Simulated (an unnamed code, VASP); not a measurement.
# Cross-check of GaAs between VASP and the unnamed code, part 2 of 2

Aim: how closely do two programs agree when they are given the same cell, functional and k mesh? The cell is taken from a series of runs on this material, whose earlier steps may have relaxed, scaled, displaced or heated it; both programs get it as it stands.

VASP 6.6.1 and the unnamed code.

So far: The starting structure; the unnamed code: zone-centre phonons, LDA; VASP: zone-centre phonons, LDA.

## (3) VASP: zone-centre phonons, LDA (continued)

Level of this step: LDA; plane waves and PAW (Ga_d, As) (VASP).

Numbers of over 12 decimals in the logs are rounded to 6 here.

From OUTCAR (step 3):

```text
NELECT = 17.934034

 ion  position               nearest neighbor table
   1  0.000  0.000  0.000-   2 2.43   2 2.43   2 2.43   2 2.43
   2  0.750  0.750  0.750-   1 2.43   1 2.43   1 2.43   1 2.43

  LATTYP: Found a face centered cubic cell.
 ALAT       =     5.6031259726

 Subroutine GETGRP returns: Found 24 space group operations
 (whereof 24 operations were pure point group operations)

The static configuration has the point symmetry T_d .

 Found    752 irreducible k-points:

   k-points           NKPTS =    752   k-points in BZ     NKDIM =    752   number of bands    NBANDS=     14

   dimension x,y,z NGX =    30 NGY =   30 NGZ =   30
   dimension x,y,z NGXF=    60 NGYF=   60 NGZF=   60

   ENCUT  =  500.0 eV  36.75 Ry    6.06 a.u.   7.22  7.22  7.22*2*pi/ulx,y,z

 k-points in reciprocal lattice and weights: Automatic mesh
   0.00000000  0.00000000  0.00000000       0.000
   0.03333333  0.00000000  0.00000000       0.000
   0.06666667  0.00000000  0.00000000       0.000
   0.10000000  0.00000000  0.00000000       0.000
   0.13333333  0.00000000  0.00000000       0.000
   0.16666667  0.00000000  0.00000000       0.000
   0.20000000  0.00000000  0.00000000       0.000
   0.23333333  0.00000000  0.00000000       0.000
   0.26666667  0.00000000  0.00000000       0.000
[...]
-0.26666667  0.46666667  0.23333333       0.001
  -0.26666667  0.50000000  0.23333333       0.000

 average (electrostatic) potential at core
       1 -67.3068       2 -53.6315

  Total       -0.5376948     -0.5376948     -0.5376948      0.0000000     -0.0000000      0.0000000
  in kB      -19.5891342    -19.5891342    -19.5891342      0.0000000     -0.0000000      0.0000000
  external PRESSURE =     -19.5891342 kB  Pullay stress =       0.0000000 kB

  energy-cutoff  :      500.00
  volume of cell :       43.98
      direct lattice vectors                 reciprocal lattice vectors
     0.000000000  2.801562986  2.801562986    -0.178471804  0.178471804  0.178471804
     2.801562986  0.000000000  2.801562986     0.178471804 -0.178471804  0.178471804
     2.801562986  2.801562986  0.000000000     0.178471804  0.178471804 -0.178471804

 POSITION                                       TOTAL-FORCE (eV/Angst)
 -----------------------------------------------------------------------------------
      0.00000      0.00000      0.00000         0.000000     -0.000000     -0.000000
      4.20234      4.20234      4.20234        -0.000000      0.000000      0.000000
 -----------------------------------------------------------------------------------
    total drift:                                0.000001      0.000001      0.000000

 Eigenvectors and eigenvalues of the dynamical matrix
 ----------------------------------------------------

   1 f  =    7.598837 THz    47.744902 2PiTHz  253.469927 cm-1    31.426251 meV
             X         Y         Z           dx          dy          dz
      0.000000  0.000000  0.000000     0.000000    0.720816    0.000000
      4.202344  4.202344  4.202344     0.000000   -0.693126    0.000000

   2 f  =    7.598837 THz    47.744902 2PiTHz  253.469927 cm-1    31.426251 meV
             X         Y         Z           dx          dy          dz
      0.000000  0.000000  0.000000     0.720816    0.000000    0.000000
      4.202344  4.202344  4.202344    -0.693126    0.000000    0.000000

   3 f  =    7.598837 THz    47.744902 2PiTHz  253.469927 cm-1    31.426251 meV
             X         Y         Z           dx          dy          dz
      0.000000  0.000000  0.000000     0.000000    0.000000    0.720816
      4.202344  4.202344  4.202344     0.000000    0.000000   -0.693126

   4 f/i=    0.012203 THz     0.076674 2PiTHz    0.407049 cm-1     0.050468 meV
             X         Y         Z           dx          dy          dz
      0.000000  0.000000  0.000000    -0.693126    0.000000    0.000000
      4.202344  4.202344  4.202344    -0.720816    0.000000    0.000000

   5 f/i=    0.012203 THz     0.076674 2PiTHz    0.407049 cm-1     0.050468 meV
             X         Y         Z           dx          dy          dz
      0.000000  0.000000  0.000000     0.000000   -0.693126    0.000000
      4.202344  4.202344  4.202344     0.000000   -0.720816    0.000000

   6 f/i=    0.012203 THz     0.076674 2PiTHz    0.407049 cm-1     0.050468 meV
             X         Y         Z           dx          dy          dz
      0.000000  0.000000  0.000000     0.000000    0.000000   -0.693126
      4.202344  4.202344  4.202344     0.000000    0.000000   -0.720816

 ELASTIC MODULI CONTR FROM IONIC RELAXATION (kBar)
 Direction    XX          YY          ZZ          XY          YZ          ZX
 --------------------------------------------------------------------------------
 XX           0.0000      0.0000      0.0000      0.0000      0.0000      0.0000
 YY           0.0000      0.0000      0.0000      0.0000      0.0000      0.0000
 ZZ           0.0000      0.0000      0.0000      0.0000      0.0000      0.0000
 XY           0.0000      0.0000      0.0000   -283.7890      0.0000      0.0000
 YZ           0.0000      0.0000      0.0000      0.0000   -283.7890      0.0000
 ZX           0.0000      0.0000      0.0000      0.0000      0.0000   -283.7890
 --------------------------------------------------------------------------------
```

The cell is charged against a uniform background.

## (4) Side by side

Known differences besides the potentials themselves: the two LDA forms differ slightly; the cutoff is 420 eV in the unnamed code and 500 eV in VASP; VASP's log shows a relativistic correction to its local exchange, the unnamed code's none. Total energies have different zeros and are not compared.

Both answers:

| quantity | unnamed code | VASP | difference |
| --- | --- | --- | --- |
| optical mode 1 to 3 (cm⁻¹) | 251.3 | 253.5 | -0.84 % |

Modes are paired by rising frequency, not by their patterns, so a pair may set unlike modes beside each other; they are those without the splitting of longitudinal modes. The cell carries a charge of +0.065966 e against a uniform background, so its pressure also hangs on how the neutralising background is counted, and in a defect's cell a gap may be the spacing between its levels.

## (5) Results

```json
{"r.m.s. difference of the optical zone-centre modes, each program's sorted by frequency (zone-centre phonons, LDA)": "2.1 cm⁻¹", "difference in optical mode 1 to 3 (zone-centre phonons, LDA)": "-0.8 %"}
```

What this shows: The r.m.s. difference of the optical zone-centre modes, each program's sorted by frequency is 2.1 cm⁻¹ (zone-centre phonons, LDA). The data sets hold unlike numbers of valence electrons (27.934 in the unnamed code and 17.934 in VASP), so part of the differences may come from the potentials. Among the rows given in per cent, the largest difference of the zone-centre phonons, LDA pair is in optical mode 1 to 3, -0.8 %. How closely two codes agree says nothing of how well the functional describes the real material.

Run times and hardware (DFPT phonons, LDA, GaAs, 2 atoms, charge +0.065966, k-mesh 30×30×30), on shared hosts:

| program | cutoff | hardware | wall time |
| --- | --- | --- | --- |
| VASP | 500 eV | 2 MPI ranks of Intel Xeon 6975P-C (Granite Rapids) | not given |
| unnamed code | 420 eV | 8 threads of Arm Neoverse N1 | 2.5 min |

[Lines on the potential files, build, host, timing and source positions are cut from VASP's logs without a mark.]

[Logs are printed without paths, hosts, clocks, repeated set-up lines and the standing remarks that a program may print on its own settings, such as how far it seeks lower states.]

[Hosts, paths, dates, database ids (printed as entryN), source tags and the programs' standing remarks are cut or masked in the printed files.]

[VASP runs that did not converge can be left out without a line of their own.]
